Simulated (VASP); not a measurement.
# HfSi under strain

Aim: follow the pressure of HfSi through compression, expansion and shear. All runs use PBEsol. Left out of this account: at least 1 further run (self-consistent run: a reference on another mesh). The start is a cell from a database of measured crystal structures.

Calculated with VASP 6.6.1; PBEsol; plane waves and PAW (Hf_pv, Si).

## Step 1: The starting structure

The structure is orthorhombic, space group Pnma (No. 62). Conventional cell: a = 6.889 Å, b = 3.772 Å, c = 5.223 Å, α = 90.00°, β = 90.00°, γ = 90.00°. Nearest to Hf lie 7 Si at 2.71 to 2.82 Å. Si has 2 Si at 2.39 Å and 7 Hf at 2.71 to 2.82 Å nearest. Farther neighbours are not listed.

Coordinates:

```cif
data_structure
_symmetry_space_group_name_H-M 'P 1'
_symmetry_Int_Tables_number 1
_cell_length_a 6.8890
_cell_length_b 3.7720
_cell_length_c 5.2230
_cell_angle_alpha 90.000
_cell_angle_beta 90.000
_cell_angle_gamma 90.000
_cell_volume 135.72
loop_
_atom_site_label
_atom_site_type_symbol
_atom_site_fract_x
_atom_site_fract_y
_atom_site_fract_z
_atom_site_occupancy
Hf1 Hf 0.17800 0.25000 0.12400 1
Hf2 Hf 0.32200 0.75000 0.62400 1
Hf3 Hf 0.67800 0.25000 0.37600 1
Hf4 Hf 0.82200 0.75000 0.87600 1
Si5 Si 0.04000 0.25000 0.63000 1
Si6 Si 0.46000 0.75000 0.13000 1
Si7 Si 0.54000 0.25000 0.87000 1
Si8 Si 0.96000 0.75000 0.37000 1
```

## Step 2: Bands, cell as listed

Levels along the symmetry lines show where the bands peak and cross; KPOINTS_OPT computes them in the converged potential. PBEsol restores the gradient expansion of exchange and is tuned for the cells of solids.

File INCAR:

```
SYSTEM = HfSi
PREC = Accurate
ENCUT = 400
EDIFF = 1E-06
NELM = 100
ISMEAR = -1
SIGMA = 0.05
LREAL = .FALSE.
ALGO = Normal
GGA = PS
NBANDS = 48
LASPH = .TRUE.
LORBIT = 11
LWAVE = .FALSE.
LCHARG = .FALSE.
KPAR = 8
```

File POSCAR:

```
HfSi
1.0
    6.8890000000      0.0000000000      0.0000000000
    0.0000000000      3.7720000000      0.0000000000
    0.0000000000      0.0000000000      5.2230000000
Hf Si
4 4
Direct
    0.1780000000      0.2500000000      0.1240000000
    0.3220000000      0.7500000000      0.6240000000
    0.6780000000      0.2500000000      0.3760000000
    0.8220000000      0.7500000000      0.8760000000
    0.0400000000      0.2500000000      0.6300000000
    0.4600000000      0.7500000000      0.1300000000
    0.5400000000      0.2500000000      0.8700000000
    0.9600000000      0.7500000000      0.3700000000
```

File KPOINTS:

```
Automatic mesh
0
Gamma
5 8 6
0 0 0
```

File KPOINTS_OPT:

```
Line mode
12
Line-mode
Reciprocal
  0.00000000   0.00000000   0.00000000 GAMMA
  0.00000000   0.50000000   0.00000000 X

  0.00000000   0.50000000   0.00000000 X
  0.00000000   0.50000000   0.50000000 S

  0.00000000   0.50000000   0.50000000 S
  0.00000000   0.00000000   0.50000000 Y

  0.00000000   0.00000000   0.50000000 Y
  0.00000000   0.00000000   0.00000000 GAMMA

  0.00000000   0.00000000   0.00000000 GAMMA
  0.50000000   0.00000000   0.00000000 Z

  0.50000000   0.00000000   0.00000000 Z
  0.50000000   0.50000000   0.00000000 U

  0.50000000   0.50000000   0.00000000 U
  0.50000000   0.50000000   0.50000000 R

  0.50000000   0.50000000   0.50000000 R
  0.50000000   0.00000000   0.50000000 T

  0.50000000   0.00000000   0.50000000 T
  0.50000000   0.00000000   0.00000000 Z

  0.00000000   0.00000000   0.50000000 Y
  0.50000000   0.00000000   0.50000000 T

  0.50000000   0.50000000   0.00000000 U
  0.00000000   0.50000000   0.00000000 X

  0.00000000   0.50000000   0.50000000 S
  0.50000000   0.50000000   0.50000000 R
```

Potentials, in the order of the species: Hf_pv and Si (PBE family, release 64).

On the command line:

```sh
$ mpirun -np 8 vasp_std
```

The log of the run:

```text
[banner, memory and clock lines left out]
running    8 mpi-ranks, on    1 nodes
 distrk:  each k-point on    1 cores,    8 groups
 distr:  one band on    1 cores,    1 groups

 POSCAR found type information on POSCAR HfSi
 POSCAR found :  2 types and       8 ions
|                                                                             |
|           W    W    AA    RRRRR   N    N  II  N    N   GGGG   !!!           |
|           W    W   A  A   R    R  NN   N  II  NN   N  G    G  !!!           |
|           W    W  A    A  R    R  N N  N  II  N N  N  G       !!!           |
|           W WW W  AAAAAA  RRRRR   N  N N  II  N  N N  G  GGG   !            |
|           WW  WW  A    A  R   R   N   NN  II  N   NN  G    G                |
|           W    W  A    A  R    R  N    N  II  N    N   GGGG   !!!           |
|                                                                             |
|     For optimal performance we recommend to set                             |
|       NCORE = 2 up to number-of-cores-per-socket                            |
|     NCORE specifies how many cores store one orbital (NPAR=cpu/NCORE).      |
|     This setting can greatly improve the performance of VASP for DFT.       |
|     The default, NCORE=1 might be grossly inefficient on modern             |
|     multi-core architectures or massively parallel machines. Do your        |
|     Unfortunately you need to use the default for GW and RPA                |
|     calculations (for HF NCORE is supported but not extensively tested      |
|     yet).                                                                   |
|                                                                             |

|                                                                             |
|               ----> ADVICE to this user running VASP <----                  |
|                                                                             |
|     You enforced a specific xc type in the INCAR file but a different       |
|     [... a line on the potential file left out ...]
|     I HOPE YOU KNOW WHAT YOU ARE DOING!                                     |
|                                                                             |

 LDA part: xc-table for (Slater+PW92), standard interpolation
 POSCAR, INCAR and KPOINTS ok, starting setup
 FFT: planning ... GRIDC
 FFT: planning ... GRID_SOFT
 FFT: planning ... GRID
 WAVECAR not read
 entering main loop
       N       E                     dE             d eps       ncg     rms          rms(c)
DAV:   1     0.180869679331E+03    0.18087E+03   -0.23717E+04  5792   0.889E+02
DAV:   2    -0.638002736554E+02   -0.24467E+03   -0.23160E+03  6792   0.247E+02
DAV:   3    -0.752077482808E+02   -0.11407E+02   -0.11246E+02  7416   0.390E+01
DAV:   4    -0.753458032636E+02   -0.13805E+00   -0.13779E+00  7136   0.494E+00
DAV:   5    -0.753474732126E+02   -0.16699E-02   -0.16697E-02  7024   0.516E-01    0.916E+01
DAV:   6    -0.724069446388E+02    0.29405E+01   -0.57165E+00  6824   0.747E+00    0.571E+01
DAV:   7    -0.722159127219E+02    0.19103E+00   -0.31618E+00  7184   0.603E+00    0.757E+00
DAV:   8    -0.720896324086E+02    0.12628E+00   -0.44105E-01  6504   0.224E+00    0.163E+00
DAV:   9    -0.720887275246E+02    0.90488E-03   -0.48349E-02  7200   0.789E-01    0.435E-01
DAV:  10    -0.720885520677E+02    0.17546E-03   -0.11485E-03  6824   0.120E-01    0.132E-01
DAV:  11    -0.720885495363E+02    0.25314E-05   -0.80863E-05  7256   0.310E-02    0.421E-02
DAV:  12    -0.720885489140E+02    0.62235E-06   -0.50535E-06  6384   0.742E-03
   1 F= -.72088549E+02 E0= -.72080167E+02  d E =-.167641E-01
 Start KPOINTS_OPT (optional k-point list driver)
k-point batch [1-60\144]
       N       E                     dE             ncg
DAV:   1    -0.117818545536E+05   -0.59727E+05     5856
DAV:   2    -0.264676289738E+05   -0.14686E+05     6816
DAV:   3    -0.271730762267E+05   -0.70545E+03     7456
DAV:   4    -0.271829030273E+05   -0.98268E+01     7160
DAV:   5    -0.271830450406E+05   -0.14201E+00     7200
DAV:   6    -0.271830480681E+05   -0.30276E-02     7296
DAV:   7    -0.271830481383E+05   -0.70133E-04     7240
DAV:   8    -0.271830481403E+05   -0.20090E-05     5496
DAV:   9    -0.271830481404E+05   -0.13051E-06     4720
[...]
k-point batch [121-144\144]
       N       E                     dE             ncg
DAV:   1     0.302824019904E+05   -0.42014E+05     2352
DAV:   2     0.241563126479E+05   -0.61261E+04     2792
DAV:   3     0.238695152739E+05   -0.28680E+03     3040
DAV:   4     0.238660676686E+05   -0.34476E+01     2928
DAV:   5     0.238660261213E+05   -0.41547E-01     2808
DAV:   6     0.238660253980E+05   -0.72334E-03     2976
DAV:   7     0.238660253832E+05   -0.14815E-04     2816
DAV:   8     0.238660253828E+05   -0.32639E-06     2320
```

The job ended after 55 s (8 MPI ranks of Intel Xeon Platinum 8488C (Sapphire Rapids), shared host; peak memory 3.7 GiB).

The logs omit lines about the potential files and the build; timing stands in the text.

OUTCAR, selected parts (step 2):

```text
ion  position               nearest neighbor table
   1  0.178  0.250  0.124-   6 2.71   6 2.71   8 2.73   8 2.73   5 2.75   5 2.81   7 2.82   4 3.35
                             4 3.35   2 3.37   2 3.37   2 3.37   2 3.37   3 3.69   3 3.69
   2  0.322  0.750  0.624-   5 2.71   5 2.71   7 2.73   7 2.73   6 2.75   6 2.81   8 2.82   3 3.35
                             3 3.35   1 3.37   1 3.37   1 3.37   1 3.37   4 3.69   4 3.69
   3  0.678  0.250  0.376-   8 2.71   8 2.71   6 2.73   6 2.73   7 2.75   7 2.81   5 2.82   2 3.35
                             2 3.35   4 3.37   4 3.37   4 3.37   4 3.37   1 3.69   1 3.69
   4  0.822  0.750  0.876-   7 2.71   7 2.71   5 2.73   5 2.73   8 2.75   8 2.81   6 2.82   1 3.35
                             1 3.35   3 3.37   3 3.37   3 3.37   3 3.37   2 3.69   2 3.69
   5  0.040  0.250  0.630-   8 2.39   8 2.39   2 2.71   2 2.71   4 2.73   4 2.73   1 2.75   1 2.81
                             3 2.82
   6  0.460  0.750  0.130-   7 2.39   7 2.39   1 2.71   1 2.71   3 2.73   3 2.73   2 2.75   2 2.81
                             4 2.82
   7  0.540  0.250  0.870-   6 2.39   6 2.39   4 2.71   4 2.71   2 2.73   2 2.73   3 2.75   3 2.81
                             1 2.82
   8  0.960  0.750  0.370-   5 2.39   5 2.39   3 2.71   3 2.71   1 2.73   1 2.73   4 2.75   4 2.81
                             2 2.82

  LATTYP: Found a simple orthorhombic cell.
 ALAT       =     3.7720000000
 B/A-ratio  =     1.3846765642
 C/A-ratio  =     1.8263520679

 Subroutine GETGRP returns: Found  8 space group operations
 (whereof  2 operations were pure point group operations)

The static configuration has the point symmetry S_2 .
 The point group associated with its full space group is D_2h.

 Found     60 irreducible k-points:

   k-points           NKPTS =     60   k-points in BZ     NKDIM =     60   number of bands    NBANDS=     48

   dimension x,y,z NGX =    48 NGY =   28 NGZ =   36
   dimension x,y,z NGXF=    96 NGYF=   56 NGZF=   72

   ENCUT  =  400.0 eV  29.40 Ry    5.42 a.u.  11.23  6.15  8.52*2*pi/ulx,y,z

   NELECT =      56.0000    total number of electrons

 k-points in reciprocal lattice and weights: Automatic mesh
   0.00000000  0.00000000  0.00000000       0.004
   0.20000000  0.00000000  0.00000000       0.008
   0.40000000  0.00000000  0.00000000       0.008
   0.00000000  0.12500000  0.00000000       0.008
   0.20000000  0.12500000  0.00000000       0.017
   0.40000000  0.12500000  0.00000000       0.017
   0.00000000  0.25000000  0.00000000       0.008
   0.20000000  0.25000000  0.00000000       0.017
   0.40000000  0.25000000  0.00000000       0.017
[...]
0.20000000  0.50000000  0.50000000       0.008
   0.40000000  0.50000000  0.50000000       0.008

 average (electrostatic) potential at core
       1 -34.4480       2 -34.4480       3 -34.4480       4 -34.4480       5 -81.5854
       6 -81.5854       7 -81.5854       8 -81.5854

 E-fermi :   7.4179

 k-point     1 :       0.0000    0.0000    0.0000
  band No.  band energies     occupation
    ...
     24       5.0374      2.00000
     25       6.6361      2.00000
     26       7.0743      1.99793
     27       7.1062      1.99609
     28       7.2003      1.97459
     29       7.6533      0.01790
     30       8.1331      0.00000
     31       8.3469      0.00000
     32       8.4722      0.00000
     33       8.8210      0.00000
    ...

 k-point     2 :       0.2000    0.0000    0.0000
  band No.  band energies     occupation
    ...
     24       4.9275      2.00000
     25       6.6923      2.00000
     26       6.7328      2.00000
     27       6.7775      1.99999
     28       7.4529      0.66425
     29       7.7222      0.00454
     30       7.7726      0.00166
     31       8.2245      0.00000
     32       8.5361      0.00000
     33       9.0941      0.00000
    ...

 k-point     3 :       0.4000    0.0000    0.0000
  band No.  band energies     occupation
    ...
     25       6.5029      2.00000
     26       6.6177      2.00000
     27       6.7502      2.00000
     28       6.9880      1.99963
     29       7.4237      0.94221
     30       7.8148      0.00071
     31       8.2674      0.00000
     32       8.4101      0.00000
     33       9.7636      0.00000
     34       9.8251      0.00000
    ...

  Total       -2.7081041     -1.4004486     -2.3918625      0.0000000      0.0000000      0.0000000
  in kB      -31.9689255    -16.5321700    -28.2357225      0.0000000      0.0000000      0.0000000
  external PRESSURE =     -25.5789393 kB  Pullay stress =       0.0000000 kB

  energy-cutoff  :      400.00
  volume of cell :      135.72
      direct lattice vectors                 reciprocal lattice vectors
     6.889000000  0.000000000  0.000000000     0.145158949  0.000000000  0.000000000
     0.000000000  3.772000000  0.000000000     0.000000000  0.265111347  0.000000000
     0.000000000  0.000000000  5.223000000     0.000000000  0.000000000  0.191460846

 POSITION                                       TOTAL-FORCE (eV/Angst)
 -----------------------------------------------------------------------------------
      1.22624      0.94300      0.64765        -0.298061     -0.000000     -0.025732
      2.21826      2.82900      3.25915         0.298061      0.000000     -0.025732
      4.67074      0.94300      1.96385        -0.298061      0.000000      0.025732
      5.66276      2.82900      4.57535         0.298061      0.000000      0.025732
      0.27556      0.94300      3.29049         0.224257     -0.000000      0.807874
      3.16894      2.82900      0.67899        -0.224257     -0.000000      0.807874
      3.72006      0.94300      4.54401         0.224257      0.000000     -0.807874
      6.61344      2.82900      1.93251        -0.224257      0.000000     -0.807874
 -----------------------------------------------------------------------------------
    total drift:                               -0.000000      0.000000     -0.000000

  FREE ENERGIE OF THE ION-ELECTRON SYSTEM (eV)
  ---------------------------------------------------
  free  energy   TOTEN  =       -72.0885489140 eV

  energy  without entropy=      -72.0717848444  energy(sigma->0) =      -72.08016688

 total charge
# of ion       s       p       d       tot
------------------------------------------
    1        0.287   6.427   1.717   8.432
    2        0.287   6.427   1.717   8.432
    3        0.287   6.427   1.717   8.432
    4        0.287   6.427   1.717   8.432
    5        0.742   0.978   0.000   1.720
    6        0.742   0.978   0.000   1.720
    7        0.742   0.978   0.000   1.720
    8        0.742   0.978   0.000   1.720
--------------------------------------------------
tot          4.117  29.621   6.869  40.607

[... 3 further parts left out ...]
```

Spin-orbit coupling is off here; it can split and shift levels that hold much weight on Hf by tenths of an eV or more. Harder data sets than Hf_pv exist (the GW ones), and pressures, volumes and forces can shift noticeably with them. The PAW data sets were made with PBE, which is usual practice but a small mismatch for other functionals. At this level the cell is under a tension of 2.6 GPa, so at these settings it is away from equilibrium.

Numbers from this step:

```
SCF cycles                             : 12
electrons                              : 56
bands                                  : 48
irreducible k-points                   : 60
symmetry operations                    : 8
free energy (TOTEN)                    : -72.0885 eV
energy at zero smearing                : -72.0802 eV
Fermi energy                           : 7.418 eV
pressure                               : -2.558 GPa
metallic, judged on the points sampled : yes
```

The electronic bands at the labelled points (eV, zero at the Fermi level; # counts the bands kept in this run):

```csv
point,#13,#14,#15,#16,#17,#18,#19,#20
Γ,-0.78,-0.34,-0.31,-0.22,0.24,0.72,0.93,1.05
0.45 of the way,-1.32,-1.30,-0.98,-0.94,0.57,1.58,1.77,1.88
X,-1.98,-1.98,-1.59,-1.59,1.98,1.98,2.60,2.60
0.45 of the way,-1.49,-1.49,-1.22,-1.22,1.11,1.11,2.06,2.06
S,-0.77,-0.77,-0.51,-0.51,0.01,0.01,0.86,0.86
0.45 of the way,-1.58,-1.58,-0.04,-0.04,0.61,0.61,1.45,1.45
Y,-1.31,-1.31,-0.09,-0.09,0.83,0.83,0.88,0.88
0.55 of the way,-0.79,-0.32,-0.20,-0.17,-0.17,0.50,0.60,1.42
Γ,-0.78,-0.34,-0.31,-0.22,0.24,0.72,0.93,1.05
0.55 of the way,-0.87,-0.76,-0.60,-0.11,0.14,0.61,0.72,0.93
Z,-0.75,-0.75,-0.72,-0.72,0.11,0.11,1.03,1.03
0.55 of the way,-1.81,-1.81,-1.07,-1.07,1.41,1.41,2.27,2.27
U,-1.86,-1.86,-1.86,-1.86,2.89,2.89,2.89,2.89
0.45 of the way,-1.74,-1.74,-1.74,-1.74,2.41,2.41,2.41,2.41
R,-1.62,-1.62,-1.62,-1.62,1.92,1.92,1.92,1.92
0.45 of the way,-1.65,-1.65,-0.82,-0.82,1.09,1.09,1.11,1.11
T,-1.34,-1.34,-0.61,-0.61,0.51,0.51,1.26,1.26
0.45 of the way,-1.10,-1.10,-0.56,-0.56,0.60,0.60,0.81,0.81
Z,-0.75,-0.75,-0.72,-0.72,0.11,0.11,1.03,1.03
jump to Y,-1.31,-1.31,-0.09,-0.09,0.83,0.83,0.88,0.88
0.55 of the way,-1.38,-1.38,-0.42,-0.42,0.58,0.58,1.13,1.13
T,-1.34,-1.34,-0.61,-0.61,0.51,0.51,1.26,1.26
jump to U,-1.86,-1.86,-1.86,-1.86,2.89,2.89,2.89,2.89
0.55 of the way,-1.93,-1.93,-1.70,-1.70,2.31,2.31,2.67,2.67
X,-1.98,-1.98,-1.59,-1.59,1.98,1.98,2.60,2.60
jump to S,-0.77,-0.77,-0.51,-0.51,0.01,0.01,0.86,0.86
```

Of the projections kept (Hf, Si), the largest for each band there, as a share of the weight inside these atoms' spheres; weight between the spheres isn't counted:

```csv
point,#13,#14,#15,#16,#17,#18,#19,#20
Γ,Hf 0.93,Hf 0.77,Hf 0.96,Hf 1.00,Hf 0.73,Hf 0.91,Hf 0.97,Hf 0.91
X,Hf 0.88,Hf 0.88,Hf 0.91,Hf 0.91,Hf 0.98,Hf 0.98,Hf 0.79,Hf 0.79
S,Hf 0.86,Hf 0.86,Hf 0.91,Hf 0.91,Hf 0.95,Hf 0.95,Hf 0.82,Hf 0.82
Y,Hf 0.75,Hf 0.75,Hf 0.83,Hf 0.83,Hf 0.67,Hf 0.67,Hf 0.96,Hf 0.96
Γ,Hf 0.93,Hf 0.77,Hf 0.96,Hf 1.00,Hf 0.73,Hf 0.91,Hf 0.97,Hf 0.91
Z,Hf 0.87,Hf 0.87,Hf 0.87,Hf 0.87,Hf 0.72,Hf 0.72,Hf 0.95,Hf 0.95
```

Force by atom:

```csv
atom,x (eV/Å),y (eV/Å),z (eV/Å),size
Hf1,-0.298,0.000,-0.026,0.299
Hf2,0.298,0.000,-0.026,0.299
Hf3,-0.298,0.000,0.026,0.299
Hf4,0.298,0.000,0.026,0.299
Si5,0.224,0.000,0.808,0.838
Si6,-0.224,0.000,0.808,0.838
Si7,0.224,0.000,-0.808,0.838
Si8,-0.224,0.000,-0.808,0.838
```

There is no gap at this level.

[end of part 1 of 5]

[Lines on the potential files, build, host, timing and source positions are cut from VASP's logs without a mark.]

[Logs are printed without paths, hosts, clocks, repeated set-up lines and the standing remarks that a program may print on its own settings, such as how far it seeks lower states.]

[Hosts, paths, dates, database ids (printed as entryN), source tags and the programs' standing remarks are cut or masked in the printed files.]

[A measured line is paired with the nearest computed mode of its activity, which favours agreement.]

[In band tables of VASP the shares of atoms and orbitals are scaled to a sum of 1 inside the atoms' spheres.]
